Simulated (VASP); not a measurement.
# NbRu (Pm-3m) in VASP: further runs

NbRu is run at these levels: PBEsol, LDA; tasks: single point.

Everything below comes from runs of VASP 6.6.1. Logs are shortened: lines on timing, memory, paths and dates and some standing lists are left out, and cuts for length are marked.

## Step 1: The cell of the first run

The structure is cubic, space group Pm-3m (No. 221). Conventional cell: a = 3.213 Å, b = 3.213 Å, c = 3.213 Å, α = 90.00°, β = 90.00°, γ = 90.00°. Within 3.7 Å of Ru (site symmetry m-3m) lie 8 Nb at 2.78 Å and 6 Ru at 3.21 Å. Nb (site symmetry m-3m) has 8 Ru at 2.78 Å and 6 Nb at 3.21 Å within 3.7 Å.

## Step 2: Single point, PBEsol

File INCAR:

```
SYSTEM = NbRu
PREC = Accurate
ENCUT = 500
EDIFF = 1E-6
ISMEAR = -1
SIGMA = 0.1
LREAL = .False.
LASPH = .True.
NELM = 120
ALGO = Normal
ISIF = 2
LWAVE = .False.
LCHARG = .True.
GGA = PS
LELF = .True.
LVHAR = .True.
NBANDS = 20
GGA_COMPAT = .False.
```

File KPOINTS:

```
Automatic mesh
0
Gamma
  6 6 6
  0 0 0
```

File POSCAR:

```
NbRu
1.0
    3.2127540000      0.0000000000      0.0000000000
    0.0000000000      3.2127540000      0.0000000000
    0.0000000000      0.0000000000      3.2127540000
Ru Nb
1 1
Direct
    0.5000000000      0.5000000000      0.5000000000
    0.0000000000      0.0000000000      0.0000000000
```

Potentials or basis: VASP PAW PBE potentials, release 64 (Ru_pv, Nb_sv).

Launch:

```sh
$ cat potpaw_PBE.64/Ru_pv/POTCAR potpaw_PBE.64/Nb_sv/POTCAR > POTCAR
$ mpirun -np 1 vasp_std > vasp.out
```

OUTCAR:

```text
SYSTEM = NbRu
   PREC = Accurate
   ENCUT = 500
   EDIFF = 1E-6
   ISMEAR = -1
   LREAL = .False.
   LASPH = .True.
   NELM = 120
   ISIF = 2
   GGA = PS

 ion  position               nearest neighbor table
   1  0.500  0.500  0.500-   2 2.78   2 2.78   2 2.78   2 2.78   2 2.78   2 2.78   2 2.78   2 2.78

   2  0.000  0.000  0.000-   1 2.78   1 2.78   1 2.78   1 2.78   1 2.78   1 2.78   1 2.78   1 2.78

  LATTYP: Found a simple cubic cell.
 ALAT       =     3.2127540000

  Lattice vectors:

 A1 = (   3.2127540000,   0.0000000000,   0.0000000000)
 A2 = (   0.0000000000,   3.2127540000,   0.0000000000)
 A3 = (   0.0000000000,   0.0000000000,   3.2127540000)

Analysis of symmetry for initial positions (statically):
=====================================================================
 Subroutine PRICEL returns:
 Original cell was already a primitive cell.

 Routine SETGRP: Setting up the symmetry group for a
 simple cubic supercell.

 Subroutine GETGRP returns: Found 48 space group operations
 (whereof 48 operations were pure point group operations)
 out of a pool of 48 trial point group operations.

The static configuration has the point symmetry O_h .

Analysis of symmetry for dynamics (positions and initial velocities):
=====================================================================
 Subroutine PRICEL returns:
 Original cell was already a primitive cell.

 Routine SETGRP: Setting up the symmetry group for a
 simple cubic supercell.

 Subroutine GETGRP returns: Found 48 space group operations
 (whereof 48 operations were pure point group operations)
 out of a pool of 48 trial point group operations.

The dynamic configuration has the point symmetry O_h .

 Subroutine INISYM returns: Found 48 space group operations
 (whereof 48 operations are pure point group operations),
 and found     1 'primitive' translations

----------------------------------------------------------------------------------------

                                     Primitive cell

  volume of cell :      33.1614

  direct lattice vectors                    reciprocal lattice vectors
     3.212754000  0.000000000  0.000000000     0.311259437  0.000000000  0.000000000
     0.000000000  3.212754000  0.000000000     0.000000000  0.311259437  0.000000000
     0.000000000  0.000000000  3.212754000     0.000000000  0.000000000  0.311259437

  length of vectors
     3.212754000  3.212754000  3.212754000     0.311259437  0.311259437  0.311259437

  position of ions in fractional coordinates (direct lattice)
     0.500000000  0.500000000  0.500000000
     0.000000000  0.000000000  0.000000000

  ion indices of the primitive-cell ions
   primitive index   ion index
                 1           1
                 2           2

----------------------------------------------------------------------------------------

 KPOINTS: Automatic mesh

Automatic generation of k-mesh.
 Grid dimensions read from file:
 generate k-points for:    6    6    6

 Generating k-lattice:

  Cartesian coordinates                     Fractional coordinates (reciprocal lattice)
     0.051876573  0.000000000  0.000000000     0.166666667  0.000000000  0.000000000
     0.000000000  0.051876573  0.000000000     0.000000000  0.166666667  0.000000000
     0.000000000  0.000000000  0.051876573     0.000000000  0.000000000  0.166666667

  Length of vectors
     0.051876573  0.051876573  0.051876573

  Shift w.r.t. Gamma in fractional coordinates (k-lattice)
     0.000000000  0.000000000  0.000000000

 Subroutine IBZKPT returns following result:
 ===========================================

 Found     20 irreducible k-points:

 Following reciprocal coordinates:
            Coordinates               Weight
  0.000000  0.000000  0.000000      1.000000
  0.166667  0.000000  0.000000      6.000000
  0.333333  0.000000  0.000000      6.000000
  0.500000  0.000000  0.000000      3.000000
  0.166667  0.166667  0.000000     12.000000
  0.333333  0.166667  0.000000     24.000000
[... 12 lines left out ...]
  0.500000  0.500000  0.333333      6.000000
  0.500000  0.500000  0.500000      1.000000
   k-points           NKPTS =     20   k-points in BZ     NKDIM =     20   number of bands    NBANDS=     20
   number of dos      NEDOS =    301   number of ions     NIONS =      2
   total plane-waves  NPLWV =  13824
   dimension x,y,z NGX =    24 NGY =   24 NGZ =   24
   dimension x,y,z NGXF=    48 NGYF=   48 NGZF=   48
   ions per type =               1   1
   NGX,Y,Z   is equivalent  to a cutoff of  12.42, 12.42, 12.42 a.u.
   NGXF,Y,Z  is equivalent  to a cutoff of  24.84, 24.84, 24.84 a.u.
 SYSTEM =  NbRu
   PREC   = accura    normal or accurate (medium, high low for compatibility)
   ISTART =      0    job   : 0-new  1-cont  2-samecut
   ICHARG =      2    charge: 1-file 2-atom 10-const
   ISPIN  =      1    spin polarized calculation?
   LNONCOLLINEAR =      F non collinear calculations
   LSORBIT =      F    spin-orbit coupling
   LASPH  =      T    aspherical Exc in radial PAW
   ENCUT  =  500.0 eV  36.75 Ry    6.06 a.u.   5.86  5.86  5.86*2*pi/ulx,y,z
   NELM   =    120;   NELMIN=  2; NELMDL= -5     # of ELM steps
   EDIFF  = 0.1E-05   stopping-criterion for ELM
   LREAL  =      F    real-space projection
   EDIFFG = 0.1E-04   stopping-criterion for IOM
   NSW    =      0    number of steps for IOM
   IBRION =     -1    ionic relax: 0-MD 1-quasi-New 2-CG
   NFREE  =      0    steps in history (QN), initial steepest desc. (CG)
   ISIF   =      2    stress and relaxation
   ISYM   =      2    0-nonsym 1-usesym 2-fastsym
   POTIM  = 0.5000    time-step for ionic-motion
   TEBEG  =    0.0;   TEEND  =   0.0 temperature during run
   PSTRESS=    0.0 pullay stress
   NELECT =      27.0000    total number of electrons
   NUPDOWN=      -1.0000    fix difference up-down
   EMIN   =  10.00;   EMAX   =-10.00  energy-range for DOS
   EFERMI =   0.00;   METHOD = LEGACY
   ISMEAR =    -1;   SIGMA  =   0.10  broadening in eV -4-tet -1-fermi 0-gaus
   EFERMI_NEDOS =   21; number of points for ismear=-14 and -15
   IALGO  =     38    algorithm
   IMIX   =      4    mixing-type and parameters
     AMIX     =   0.40;   BMIX     =  1.00
     AMIX_MAG =   1.60;   BMIX_MAG =  1.00
  volume/ion in A,a.u.               =      16.58       111.89
  Fermi-wavevector in a.u.,A,eV,Ry     =   1.528687  2.888800 31.795242  2.336884
  Thomas-Fermi vector in A             =   2.636412
   LORBIT       =      0    0 simple, 1 ext, 2 COOP (PROOUT), +10 PAW based schemes
   GGA     = PS    functional components
   LHFCALC =     F    Hartree Fock is set to
   AEXX    =    0.0000 exact exchange contribution
   IVDW    =     0    specifies the selected vdW correction
   LEPSILON=     F    determine dielectric tensor
   LRPA    =     F    only Hartree local field effects (RPA)
 non-spin polarized calculation
  energy-cutoff  :      500.00
  volume of cell :       33.16
 maximum number of plane-waves:       868
 NGX is ok and might be reduce to    24
   NGX = 11   NGY = 11   NGZ = 11

 number of electron      27.0000006 magnetization

 Free energy of the ion-electron system (eV)
  ---------------------------------------------------
  ext. energy  EPLUGINS =         0.00000000
  ---------------------------------------------------
  free energy    TOTEN  =       -21.35239428 eV

  energy without entropy =      -21.25239547  energy(sigma->0) =      -21.30239487

 E-fermi :  11.6754     XC(G=0): -13.0837

 val. band max:       11.5610197558   @ k =   0.5000   0.1667   0.0000
 cond. band min:      11.6768051261   @ k =   0.5000   0.3333   0.0000
 fundamental gap:      0.1157853703
 Fermi energy:        11.6754434043

 k-point     1 :       0.0000    0.0000    0.0000
  band No.  band energies     occupation
      1     -43.8028      2.00000
      2     -31.2308      2.00000
      3     -31.2308      2.00000
      4     -31.2308      2.00000
      5     -19.6902      2.00000
      6     -19.6902      2.00000
[... 12 lines left out ...]
     19      19.8556      0.00000
     20      19.8556      0.00000

 k-point     2 :       0.1667    0.0000    0.0000
  band No.  band energies     occupation
      1     -43.7971      2.00000
      2     -31.2503      2.00000
      3     -31.2277      2.00000
      4     -31.2277      2.00000
      5     -19.7805      2.00000
      6     -19.6884      2.00000
[... 12 lines left out ...]
     19      18.3426      0.00000
     20      21.6657      0.00000

 k-point     3 :       0.3333    0.0000    0.0000
  band No.  band energies     occupation
      1     -43.7855      2.00000
      2     -31.2888      2.00000
      3     -31.2213      2.00000
      4     -31.2213      2.00000
      5     -19.9575      2.00000
      6     -19.6849      2.00000
[... 12 lines left out ...]
     19      16.1898      0.00000
     20      22.1300      0.00000

 k-point     4 :       0.5000    0.0000    0.0000
  band No.  band energies     occupation
      1     -43.7798      2.00000
      2     -31.3080      2.00000
      3     -31.2182      2.00000
      4     -31.2182      2.00000
      5     -20.0441      2.00000
      6     -19.6832      2.00000
[... 12 lines left out ...]
     19      15.6848      0.00000
     20      22.1297      0.00000

 k-point     5 :       0.1667    0.1667    0.0000
  band No.  band energies     occupation
      1     -43.7909      2.00000
      2     -31.2529      2.00000
      3     -31.2443      2.00000
      4     -31.2248      2.00000
      5     -19.7873      2.00000
      6     -19.7608      2.00000
[... 12 lines left out ...]
     19      19.1886      0.00000
     20      20.5893      0.00000

 k-point     6 :       0.3333    0.1667    0.0000
  band No.  band energies     occupation
      1     -43.7786      2.00000
      2     -31.2905      2.00000
      3     -31.2448      2.00000
      4     -31.2189      2.00000
      5     -19.9427      2.00000
      6     -19.7602      2.00000
[... 12 lines left out ...]
     19      16.8963      0.00000
     20      22.6079      0.00000

 k-point     7 :       0.5000    0.1667    0.0000
  band No.  band energies     occupation
      1     -43.7725      2.00000
      2     -31.3107      2.00000
      3     -31.2436      2.00000
      4     -31.2160      2.00000
      5     -20.0240      2.00000
      6     -19.7547      2.00000
[... 12 lines left out ...]
     19      15.7063      0.00000
     20      22.1289      0.00000
[... 185 lines left out ...]
 k-point    16 :       0.5000    0.5000    0.1667
  band No.  band energies     occupation
      1     -43.7439      2.00000
      2     -31.3144      2.00000
      3     -31.3144      2.00000
      4     -31.2324      2.00000
      5     -19.9661      2.00000
      6     -19.9661      2.00000
[... 12 lines left out ...]
     19      16.9429      0.00000
     20      21.1473      0.00000

 k-point    17 :       0.3333    0.3333    0.3333
  band No.  band energies     occupation
      1     -43.7444      2.00000
      2     -31.2854      2.00000
      3     -31.2841      2.00000
      4     -31.2841      2.00000
      5     -19.9005      2.00000
      6     -19.9005      2.00000
[... 12 lines left out ...]
     19      20.4377      0.00000
     20      21.0072      0.00000

 k-point    18 :       0.5000    0.3333    0.3333
  band No.  band energies     occupation
      1     -43.7375      2.00000
      2     -31.3077      2.00000
      3     -31.2838      2.00000
      4     -31.2798      2.00000
      5     -19.9738      2.00000
      6     -19.9014      2.00000
[... 12 lines left out ...]
     19      18.5235      0.00000
     20      20.3781      0.00000

 k-point    19 :       0.5000    0.5000    0.3333
  band No.  band energies     occupation
      1     -43.7308      2.00000
      2     -31.3049      2.00000
      3     -31.3049      2.00000
      4     -31.2777      2.00000
      5     -19.9705      2.00000
      6     -19.9705      2.00000
[... 12 lines left out ...]
     19      19.4354      0.00000
     20      19.4354      0.00000

 k-point    20 :       0.5000    0.5000    0.5000
  band No.  band energies     occupation
      1     -43.7241      2.00000
      2     -31.3002      2.00000
      3     -31.3002      2.00000
      4     -31.3002      2.00000
      5     -19.9728      2.00000
      6     -19.9728      2.00000
[... 12 lines left out ...]
     19      21.2170      0.00000
     20      21.2170      0.00000

------------------------ aborting loop because EDIFF is reached ----------------------------------------

  FORCE on cell =-STRESS in cart. coord.  units (eV):
  Direction    XX          YY          ZZ          XY          YZ          ZX
  --------------------------------------------------------------------------------------
  -------------------------------------------------------------------------------------
  Total       -3.0796211     -3.0796211     -3.0796211      0.0000000      0.0000000      0.0000000
  in kB     -148.7905839   -148.7905839   -148.7905839      0.0000000      0.0000000      0.0000000
  external PRESSURE =    -148.7905839 kB  Pullay stress =       0.0000000 kB

 VOLUME and BASIS-vectors are now :
 -----------------------------------------------------------------------------
  energy-cutoff  :      500.00
  volume of cell :       33.16
      direct lattice vectors                 reciprocal lattice vectors
     3.212754000  0.000000000  0.000000000     0.311259437  0.000000000  0.000000000
     0.000000000  3.212754000  0.000000000     0.000000000  0.311259437  0.000000000
     0.000000000  0.000000000  3.212754000     0.000000000  0.000000000  0.311259437

 POSITION                                       TOTAL-FORCE (eV/Angst)
 -----------------------------------------------------------------------------------
      1.60638      1.60638      1.60638         0.000000      0.000000      0.000000
      0.00000      0.00000      0.00000         0.000000      0.000000      0.000000
 -----------------------------------------------------------------------------------
    total drift:                                0.000000      0.000000     -0.000000

  FREE ENERGIE OF THE ION-ELECTRON SYSTEM (eV)
  ---------------------------------------------------
  free  energy   TOTEN  =       -21.3523942802 eV

  energy  without entropy=      -21.2523954680  energy(sigma->0) =      -21.30239487
```

It took 17 s on 1 thread of Intel Xeon 8259CL, shared host; peak memory 0.14 GiB.

What came out:

```yaml
Free_energy: -21.3524 eV
Pressure: -14.9 GPa
Band_gap_on_the_k_mesh: zero (an odd number of electrons rules out a gap without spin polarisation)
```

Levels at points of the mesh, in eV from the Fermi level:
```
           k point  band 11  band 12  band 13  band 14  band 15  band 16
(0.00, 0.00, 0.00)    -2.10    -2.10    -2.10     0.87     0.87     3.33
(0.50, 0.00, 0.00)    -2.12    -2.03    -2.03    -1.15    -0.15    -0.15
(0.50, 0.50, 0.00)    -3.67    -0.19     0.14     1.04     1.04     1.36
(0.50, 0.50, 0.50)    -2.69    -2.69    -2.69    -0.12    -0.12     3.29
```

Caveat: the cell stands under tension; the PAW data sets were made with another functional, which shifts forces and pressure a little.

## Step 3: Single point, PBEsol

File INCAR:

```
PREC = Accurate
ENCUT = 500
EDIFF = 1E-6
ISMEAR = 0
SIGMA = 0.01
LREAL = False
LASPH = True
NELM = 120
ALGO = Normal
ISIF = 2
LWAVE = False
LCHARG = False
GGA = PS
NBANDS = 20
GGA_COMPAT = False
```

File KPOINTS:

```
Automatic mesh
0
Gamma
  6 6 6
```

POSCAR is that of step 2.

Potentials or basis: VASP PAW PBE potentials, release 64 (Ru_pv, Nb_sv).

Launch:

```sh
$ cat potpaw_PBE.64/Ru_pv/POTCAR potpaw_PBE.64/Nb_sv/POTCAR > POTCAR
$ mpirun -np 1 vasp_std > vasp.out
```

Wall time 17 s (1 thread of Intel Xeon 8259CL, shared host); peak memory 0.14 GiB.

It converged, with:

| Quantity | Value |
| --- | --- |
| Free energy | -21.2985 eV |
| Pressure | -15.0 GPa |
| Band gap on the k mesh | zero (an odd number of electrons rules out a gap without spin polarisation) |

Levels at points of the mesh, in eV from the Fermi level:
| k point | band 10 | band 11 | band 12 | band 13 | band 14 | band 15 | band 16 | band 17 |
| --- | --- | --- | --- | --- | --- | --- | --- | --- |
| (0.00, 0.00, 0.00) | -5.44 | -2.18 | -2.18 | -2.18 | 0.78 | 0.78 | 3.23 | 3.23 |
| (0.50, 0.00, 0.00) | -3.56 | -2.21 | -2.11 | -2.11 | -1.23 | -0.24 | -0.24 | 0.90 |
| (0.50, 0.50, 0.00) | -3.76 | -3.76 | -0.27 | 0.06 | 0.96 | 0.96 | 1.27 | 3.06 |
| (0.50, 0.50, 0.50) | -3.33 | -2.78 | -2.78 | -2.78 | -0.20 | -0.20 | 3.19 | 3.19 |

Caveat: the cell stands under tension; the PAW data sets were made with another functional, which shifts forces and pressure a little.

## Step 4: Single point, LDA

File INCAR:

```
SYSTEM = NbRu
PREC = Accurate
ENCUT = 500
EDIFF = 1E-6
ISMEAR = -1
SIGMA = 0.1
LREAL = .False.
LASPH = .True.
NELM = 120
ALGO = Normal
ISIF = 2
LWAVE = .False.
LCHARG = .True.
LELF = .True.
LVHAR = .True.
NBANDS = 20
GGA_COMPAT = .False.
```

File KPOINTS:

```
regular mesh
0
Gamma
  6 6 6
  0 0 0
```

POSCAR is that of step 3.

Potentials or basis: VASP PAW LDA potentials, release 64 (Ru_pv, Nb_sv).

Launch:

```sh
$ cat potpaw_LDA.64/Ru_pv/POTCAR potpaw_LDA.64/Nb_sv/POTCAR > POTCAR
$ mpirun -np 1 vasp_std > vasp.out
```

Wall time 17 s (1 thread of Intel Xeon 8259CL, shared host); peak memory 0.13 GiB.

It converged, with:

```yaml
Free_energy: -22.0897 eV
Pressure: -18.7 GPa
Band_gap_on_the_k_mesh: zero (an odd number of electrons rules out a gap without spin polarisation)
```

Levels at points of the mesh, in eV from the Fermi level:
| k point | band 10 | band 11 | band 12 | band 13 | band 14 | band 15 | band 16 | band 17 |
| --- | --- | --- | --- | --- | --- | --- | --- | --- |
| (0.00, 0.00, 0.00) | -5.34 | -2.10 | -2.10 | -2.10 | 0.87 | 0.87 | 3.32 | 3.32 |
| (0.50, 0.00, 0.00) | -3.47 | -2.11 | -2.01 | -2.01 | -1.14 | -0.15 | -0.15 | 0.98 |
| (0.50, 0.50, 0.00) | -3.67 | -3.67 | -0.20 | 0.13 | 1.11 | 1.11 | 1.36 | 3.14 |
| (0.50, 0.50, 0.50) | -3.22 | -2.66 | -2.66 | -2.66 | -0.12 | -0.12 | 3.27 | 3.27 |

Caveat: the cell stands under tension.

## Step 5: Single point, PBEsol

File INCAR:

```
SYSTEM = NbRu
PREC = Accurate
ENCUT = 500
EDIFF = 1E-6
ISMEAR = -1
SIGMA = 0.1
LREAL = .FALSE.
LASPH = .TRUE.
NELM = 120
ALGO = Normal
ISIF = 2
LWAVE = .FALSE.
LCHARG = .FALSE.
GGA = PS
NBANDS = 20
ISYM = 0
GGA_COMPAT = .FALSE.
```

File KPOINTS:

```
Automatic mesh
0
Gamma
  6 6 6
  0.5 0.5 0.5
```

POSCAR is that of step 4.

Potentials or basis: VASP PAW PBE potentials, release 64 (Ru_pv, Nb_sv).

Launch:

```sh
$ cat potpaw_PBE.64/Ru_pv/POTCAR potpaw_PBE.64/Nb_sv/POTCAR > POTCAR
$ mpirun -np 1 vasp_std > vasp.out
```

Wall time 82 s (1 thread of Intel Xeon 8259CL, shared host); peak memory 0.19 GiB.

The run converged. Its results:

```yaml
Free_energy: -21.3617 eV
Pressure: -15.2 GPa
Band_gap_on_the_k_mesh: zero (an odd number of electrons rules out a gap without spin polarisation)
```

Levels at points of the mesh, in eV from the Fermi level:
```csv
k point,band 9,band 10,band 11,band 12,band 13,band 14,band 15,band 16,band 17,band 18
"(0.08, 0.08, 0.08)",-5.15,-5.15,-2.31,-2.31,-1.85,0.69,0.69,1.80,2.89,2.89
```

Caveat: the cell stands under tension; the PAW data sets were made with another functional, which shifts forces and pressure a little.

## Step 6: Summary

| level | potentials or basis | k mesh | smearing | gap on the mesh (eV) | pressure (GPa) |
| --- | --- | --- | --- | --- | --- |
| PBEsol | VASP PAW PBE potentials, release 64 (Ru_pv, Nb_sv) | 6 × 6 × 6 | fermi-dirac 0.1 eV | none | -14.9 |
| PBEsol | VASP PAW PBE potentials, release 64 (Ru_pv, Nb_sv) | 6 × 6 × 6 | gaussian 0.01 eV | none | -15.0 |
| LDA | VASP PAW LDA potentials, release 64 (Ru_pv, Nb_sv) | 6 × 6 × 6 | fermi-dirac 0.1 eV | none | -18.7 |
| PBEsol | VASP PAW PBE potentials, release 64 (Ru_pv, Nb_sv) | 6 × 6 × 6, shifted | fermi-dirac 0.1 eV | none | -15.2 |

Alike in all rows: task single point; no spin polarisation; cell as given; cutoff (eV) 500.

Caveats: the cell stands under tension; the PAW data sets were made with another functional, which shifts forces and pressure a little (at least some runs).

Absolute energies hang on the potentials; compare differences alone.

The gap in the log of VASP goes by the Fermi energy; the results here count the filled bands.